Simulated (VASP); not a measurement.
# ZnAg (Cmmm) in VASP: a series of runs

ZnAg is run at these levels: PBEsol; tasks: single point, relaxation of cell and atoms.

Program: VASP 6.6.1. These are calculated values, not measurements. Logs are shortened: lines on timing, memory, paths and dates and some standing lists are left out, and cuts for length are marked.

### Step 1. The cell of the first run

It takes space group Cmmm (No. 65, orthorhombic). Conventional cell: a = 3.102 Å, b = 4.599 Å, c = 4.429 Å, α = 90.00°, β = 90.00°, γ = 90.00°. Zn (site symmetry mmm) has 8 Ag at 2.70 to 3.19 Å and 6 Zn at 2.77 to 3.10 Å within 3.6 Å. Ag (site symmetry mmm) has 8 Zn at 2.70 to 3.19 Å and 6 Ag at 2.77 to 3.10 Å within 3.6 Å.

### Step 2. Single point, PBEsol

INCAR reads:

```
SYSTEM = ZnAg
ALGO     = Normal         ! electronic algorithm
EDIFF    = 1E-6           ! SCF threshold, eV
ENCUT    = 500            ! plane-wave cutoff, eV
GGA      = PS             ! functional
GGA_COMPAT= .FALSE.      
ISIF     = 2              ! what is computed and relaxed
ISMEAR   = 0              ! smearing method
LASPH    = .TRUE.         ! aspherical terms in the spheres
LCHARG   = .TRUE.         ! write CHGCAR
LELF     = .TRUE.         ! ELF
LREAL    = .FALSE.        ! projectors in reciprocal space
LVHAR    = .TRUE.       
LWAVE    = .FALSE.        ! write WAVECAR
NBANDS   = 18             ! bands
NELM     = 120            ! most SCF steps
PREC     = Accurate       ! precision mode
SIGMA    = 0.1            ! smearing width, eV
```

KPOINTS reads:

```
k-points
0
G
  8 8 4
  0 0 0
```

POSCAR reads:

```
ZnAg
1.0
    1.5508322200     -2.2996816600      0.0000000000
    1.5508322200      2.2996816600      0.0000000000
    0.0000000000      0.0000000000      4.4291616400
Zn Ag
1 1
Direct
    0.5000000000      0.5000000000      0.5000000000
    0.0000000000      0.0000000000      0.0000000000
```

Potentials or basis: VASP PAW PBE potentials, release 64 (Zn, Ag).

On the command line:

```bash
$ cat potpaw_PBE.64/Zn/POTCAR potpaw_PBE.64/Ag/POTCAR > POTCAR
$ mpirun -np 1 vasp_std > vasp.out
```

OUTCAR:

```text
SYSTEM = ZnAg
   EDIFF = 1E-6
   ENCUT = 500
   GGA = PS
   ISIF = 2
   ISMEAR = 0
   LASPH = .TRUE.
   LREAL = .FALSE.
   NELM = 120
   PREC = Accurate

 ion  position               nearest neighbor table
   1  0.500  0.500  0.500-   2 2.70   2 2.70   2 2.70   2 2.70   2 3.19   2 3.19   2 3.19   2 3.19

   2  0.000  0.000  0.000-   1 2.70   1 2.70   1 2.70   1 2.70   1 3.19   1 3.19   1 3.19   1 3.19

  LATTYP: Found a base centered orthorhombic cell.
 ALAT       =     3.1016644400
 B/A-ratio  =     1.4828694106
 C/A-ratio  =     1.4279951058

  Lattice vectors:

 A1 = (   1.5508322200,  -2.2996816600,   0.0000000000)
 A2 = (   1.5508322200,   2.2996816600,   0.0000000000)
 A3 = (   0.0000000000,   0.0000000000,   4.4291616400)

Analysis of symmetry for initial positions (statically):
=====================================================================
 Subroutine PRICEL returns:
 Original cell was already a primitive cell.

 Routine SETGRP: Setting up the symmetry group for a
 base centered orthorhombic supercell.

 Subroutine GETGRP returns: Found  8 space group operations
 (whereof  8 operations were pure point group operations)
 out of a pool of  8 trial point group operations.

The static configuration has the point symmetry D_2h.

Analysis of symmetry for dynamics (positions and initial velocities):
=====================================================================
 Subroutine PRICEL returns:
 Original cell was already a primitive cell.

 Routine SETGRP: Setting up the symmetry group for a
 base centered orthorhombic supercell.

 Subroutine GETGRP returns: Found  8 space group operations
 (whereof  8 operations were pure point group operations)
 out of a pool of  8 trial point group operations.

The dynamic configuration has the point symmetry D_2h.

 Subroutine INISYM returns: Found  8 space group operations
 (whereof  8 operations are pure point group operations),
 and found     1 'primitive' translations

----------------------------------------------------------------------------------------

                                     Primitive cell

  volume of cell :      31.5925

  direct lattice vectors                    reciprocal lattice vectors
     1.550832220 -2.299681660  0.000000000     0.322407539 -0.217421397  0.000000000
     1.550832220  2.299681660  0.000000000     0.322407539  0.217421397  0.000000000
     0.000000000  0.000000000  4.429161640     0.000000000  0.000000000  0.225776362

  length of vectors
     2.773736886  2.773736886  4.429161640     0.388868468  0.388868468  0.225776362

  position of ions in fractional coordinates (direct lattice)
     0.500000000  0.500000000  0.500000000
     0.000000000  0.000000000  0.000000000

  ion indices of the primitive-cell ions
   primitive index   ion index
                 1           1
                 2           2

----------------------------------------------------------------------------------------

 KPOINTS: k-points

Automatic generation of k-mesh.
 Grid dimensions read from file:
 generate k-points for:    8    8    4

 Generating k-lattice:

  Cartesian coordinates                     Fractional coordinates (reciprocal lattice)
     0.040300942 -0.027177675  0.000000000     0.125000000 -0.000000000  0.000000000
     0.040300942  0.027177675  0.000000000    -0.000000000  0.125000000  0.000000000
     0.000000000  0.000000000  0.056444090     0.000000000  0.000000000  0.250000000

  Length of vectors
     0.048608559  0.048608559  0.056444090

  Shift w.r.t. Gamma in fractional coordinates (k-lattice)
     0.000000000  0.000000000  0.000000000

 Subroutine IBZKPT returns following result:
 ===========================================

 Found     63 irreducible k-points:

 Following reciprocal coordinates:
            Coordinates               Weight
  0.000000  0.000000  0.000000      1.000000
  0.125000  0.000000  0.000000      4.000000
  0.250000  0.000000  0.000000      4.000000
  0.375000  0.000000  0.000000      4.000000
  0.500000  0.000000  0.000000      2.000000
  0.125000  0.125000  0.000000      2.000000
[... 16 lines left out ...]
  0.125000  0.000000  0.250000      8.000000
  0.250000  0.000000  0.250000      8.000000
 [... further k-points ...]
   k-points           NKPTS =     63   k-points in BZ     NKDIM =     63   number of bands    NBANDS=     18
   number of dos      NEDOS =    301   number of ions     NIONS =      2
   total plane-waves  NPLWV =  12800
   dimension x,y,z NGX =    20 NGY =   20 NGZ =   32
   dimension x,y,z NGXF=    40 NGYF=   40 NGZF=   64
   ions per type =               1   1
   NGX,Y,Z   is equivalent  to a cutoff of  11.99, 11.99, 12.01 a.u.
   NGXF,Y,Z  is equivalent  to a cutoff of  23.97, 23.97, 24.02 a.u.
 SYSTEM =  ZnAg
   PREC   = accura    normal or accurate (medium, high low for compatibility)
   ISTART =      0    job   : 0-new  1-cont  2-samecut
   ICHARG =      2    charge: 1-file 2-atom 10-const
   ISPIN  =      1    spin polarized calculation?
   LNONCOLLINEAR =      F non collinear calculations
   LSORBIT =      F    spin-orbit coupling
   LASPH  =      T    aspherical Exc in radial PAW
   ENCUT  =  500.0 eV  36.75 Ry    6.06 a.u.   5.06  5.06  8.08*2*pi/ulx,y,z
   NELM   =    120;   NELMIN=  2; NELMDL= -5     # of ELM steps
   EDIFF  = 0.1E-05   stopping-criterion for ELM
   LREAL  =      F    real-space projection
   EDIFFG = 0.1E-04   stopping-criterion for IOM
   NSW    =      0    number of steps for IOM
   IBRION =     -1    ionic relax: 0-MD 1-quasi-New 2-CG
   NFREE  =      0    steps in history (QN), initial steepest desc. (CG)
   ISIF   =      2    stress and relaxation
   ISYM   =      2    0-nonsym 1-usesym 2-fastsym
   POTIM  = 0.5000    time-step for ionic-motion
   TEBEG  =    0.0;   TEEND  =   0.0 temperature during run
   PSTRESS=    0.0 pullay stress
   NELECT =      23.0000    total number of electrons
   NUPDOWN=      -1.0000    fix difference up-down
   EMIN   =  10.00;   EMAX   =-10.00  energy-range for DOS
   EFERMI =   0.00;   METHOD = LEGACY
   ISMEAR =     0;   SIGMA  =   0.10  broadening in eV -4-tet -1-fermi 0-gaus
   EFERMI_NEDOS =   21; number of points for ismear=-14 and -15
   IALGO  =     38    algorithm
   IMIX   =      4    mixing-type and parameters
     AMIX     =   0.40;   BMIX     =  1.00
     AMIX_MAG =   1.60;   BMIX_MAG =  1.00
  volume/ion in A,a.u.               =      15.80       106.60
  Fermi-wavevector in a.u.,A,eV,Ry     =   1.472729  2.783054 29.510082  2.168930
  Thomas-Fermi vector in A             =   2.587708
   LORBIT       =      0    0 simple, 1 ext, 2 COOP (PROOUT), +10 PAW based schemes
   GGA     = PS    functional components
   LHFCALC =     F    Hartree Fock is set to
   AEXX    =    0.0000 exact exchange contribution
   IVDW    =     0    specifies the selected vdW correction
   LEPSILON=     F    determine dielectric tensor
   LRPA    =     F    only Hartree local field effects (RPA)
 non-spin polarized calculation
 Gauss-broadening in eV      SIGMA  =   0.10
  energy-cutoff  :      500.00
  volume of cell :       31.59
 maximum number of plane-waves:       818
   NGX = 11   NGY = 11   NGZ = 17

 number of electron      22.9999977 magnetization

 Free energy of the ion-electron system (eV)
  ---------------------------------------------------
  ext. energy  EPLUGINS =         0.00000000
  ---------------------------------------------------
  free energy    TOTEN  =        -4.93350191 eV

  energy without entropy =       -4.92888692  energy(sigma->0) =       -4.93119441

 E-fermi :   5.9795     XC(G=0): -12.2069

 val. band max:        5.9445956630   @ k =   0.3750   0.0000   0.2500
 cond. band min:       6.1391499838   @ k =   0.3750   0.3750   0.0000
 fundamental gap:      0.1945543207
 Fermi energy:         5.9794896796

 k-point     1 :       0.0000    0.0000    0.0000
  band No.  band energies     occupation
      1      -3.3697      2.00000
      2      -1.8010      2.00000
      3      -1.5502      2.00000
      4      -1.2168      2.00000
      5      -1.1813      2.00000
      6      -0.9458      2.00000
[... 10 lines left out ...]
     17      24.6936      0.00000
     18      24.8242      0.00000

 k-point     2 :       0.1250    0.0000    0.0000
  band No.  band energies     occupation
      1      -2.9939      2.00000
      2      -1.7031      2.00000
      3      -1.5248      2.00000
      4      -1.2417      2.00000
      5      -1.1564      2.00000
      6      -0.9824      2.00000
[... 10 lines left out ...]
     17      23.2246      0.00000
     18      24.2057      0.00000

 k-point     3 :       0.2500    0.0000    0.0000
  band No.  band energies     occupation
      1      -2.0321      2.00000
      2      -1.5572      2.00000
      3      -1.3528      2.00000
      4      -1.3360      2.00000
      5      -1.0580      2.00000
      6      -1.0288      2.00000
[... 10 lines left out ...]
     17      20.2015      0.00000
     18      21.2723      0.00000

 k-point     4 :       0.3750    0.0000    0.0000
  band No.  band energies     occupation
      1      -1.7568      2.00000
      2      -1.4577      2.00000
      3      -1.2762      2.00000
      4      -1.0322      2.00000
      5      -0.9256      2.00000
      6      -0.5392      2.00000
[... 10 lines left out ...]
     17      17.8724      0.00000
     18      19.3866      0.00000

 k-point     5 :       0.5000    0.0000    0.0000
  band No.  band energies     occupation
      1      -1.7726      2.00000
      2      -1.5102      2.00000
      3      -1.1967      2.00000
      4      -1.0247      2.00000
      5      -0.8555      2.00000
      6      -0.4445      2.00000
[... 10 lines left out ...]
     17      17.9191      0.00000
     18      18.5299      0.00000

 k-point     6 :       0.1250    0.1250    0.0000
  band No.  band energies     occupation
      1      -2.3679      2.00000
      2      -1.5608      2.00000
      3      -1.5531      2.00000
      4      -1.2625      2.00000
      5      -1.0315      2.00000
      6      -1.0093      2.00000
[... 10 lines left out ...]
     17      22.4228      0.00000
     18      22.8416      0.00000

 k-point     7 :       0.2500    0.1250    0.0000
  band No.  band energies     occupation
      1      -1.6639      2.00000
      2      -1.3745      2.00000
      3      -1.3457      2.00000
      4      -1.2823      2.00000
      5      -1.0757      2.00000
      6      -0.6754      2.00000
[... 10 lines left out ...]
     17      18.9738      0.00000
     18      21.6155      0.00000

 k-point     8 :       0.3750    0.1250    0.0000
  band No.  band energies     occupation
      1      -1.6722      2.00000
      2      -1.4649      2.00000
      3      -1.2392      2.00000
      4      -1.1194      2.00000
      5      -1.0279      2.00000
      6      -0.1220      2.00000
[... 10 lines left out ...]
     17      15.3381      0.00000
     18      21.3005      0.00000
[... 229 lines left out ...]
     17      17.6757      0.00000
     18      18.7513      0.00000

 k-point    20 :      -0.3750    0.3750    0.0000
  band No.  band energies     occupation
      1      -1.8731      2.00000
      2      -1.6552      2.00000
      3      -1.5760      2.00000
      4      -1.4331      2.00000
      5      -0.8558      2.00000
      6       0.0602      2.00000
[... 10 lines left out ...]
     17      18.4656      0.00000
     18      19.3809      0.00000

 k-point    21 :       0.5000    0.5000    0.0000
  band No.  band energies     occupation
      1      -1.9354      2.00000
      2      -1.7762      2.00000
      3      -1.6166      2.00000
      4      -1.4714      2.00000
      5      -0.7249      2.00000
      6       0.0730      2.00000
[... 10 lines left out ...]
     17      17.0640      0.00000
     18      17.2991      0.00000

 k-point    22 :       0.0000    0.0000    0.2500
  band No.  band energies     occupation
      1      -2.8794      2.00000
      2      -1.7057      2.00000
      3      -1.5355      2.00000
      4      -1.1478      2.00000
      5      -1.1390      2.00000
      6      -0.9479      2.00000
[... 10 lines left out ...]
     17      22.7259      0.00000
     18      23.8590      0.00000

 k-point    23 :       0.1250    0.0000    0.2500
  band No.  band energies     occupation
      1      -2.5400      2.00000
      2      -1.6237      2.00000
      3      -1.5096      2.00000
      4      -1.1825      2.00000
      5      -1.1154      2.00000
      6      -0.9928      2.00000
[... 10 lines left out ...]
     17      22.5273      0.00000
     18      23.5549      0.00000

 k-point    24 :       0.2500    0.0000    0.2500
  band No.  band energies     occupation
      1      -1.8880      2.00000
      2      -1.5786      2.00000
      3      -1.3658      2.00000
      4      -1.0874      2.00000
      5      -1.0480      2.00000
      6      -1.0169      2.00000
[... 10 lines left out ...]
     17      21.2600      0.00000
     18      22.4804      0.00000

 [... further k-points ...]

------------------------ aborting loop because EDIFF is reached ----------------------------------------

  FORCE on cell =-STRESS in cart. coord.  units (eV):
  Direction    XX          YY          ZZ          XY          YZ          ZX
  --------------------------------------------------------------------------------------
  -------------------------------------------------------------------------------------
  Total       -0.2369223     -1.0373974     -0.2678112     -0.0000000      0.0000000      0.0000000
  in kB      -12.0152393    -52.6104096    -13.5817372     -0.0000000      0.0000000      0.0000000
  external PRESSURE =     -26.0691287 kB  Pullay stress =       0.0000000 kB

 VOLUME and BASIS-vectors are now :
 -----------------------------------------------------------------------------
  energy-cutoff  :      500.00
  volume of cell :       31.59
      direct lattice vectors                 reciprocal lattice vectors
     1.550832220 -2.299681660  0.000000000     0.322407539 -0.217421397  0.000000000
     1.550832220  2.299681660  0.000000000     0.322407539  0.217421397  0.000000000
     0.000000000  0.000000000  4.429161640     0.000000000  0.000000000  0.225776362

 POSITION                                       TOTAL-FORCE (eV/Angst)
 -----------------------------------------------------------------------------------
      1.55083      0.00000      2.21458        -0.000000      0.000000      0.000000
      0.00000      0.00000      0.00000         0.000000     -0.000000      0.000000
 -----------------------------------------------------------------------------------
    total drift:                                0.000000      0.000000      0.000000

  FREE ENERGIE OF THE ION-ELECTRON SYSTEM (eV)
  ---------------------------------------------------
  free  energy   TOTEN  =        -4.9335019120 eV

  energy  without entropy=       -4.9288869174  energy(sigma->0) =       -4.93119441
```

It took 20 s on 1 thread of AMD EPYC 7R43 (Zen 3), shared host; peak memory 0.12 GiB.

What came out:

```yaml
Free_energy: -4.9335 eV
Pressure: -2.6 GPa
Band_gap_on_the_k_mesh: zero (an odd number of electrons rules out a gap without spin polarisation)
```

Caveat: the PAW data sets were made with another functional, which shifts forces and pressure a little.

(Continued in part 2 of 2.)

The gap in the log of VASP goes by the Fermi energy; the results here count the filled bands.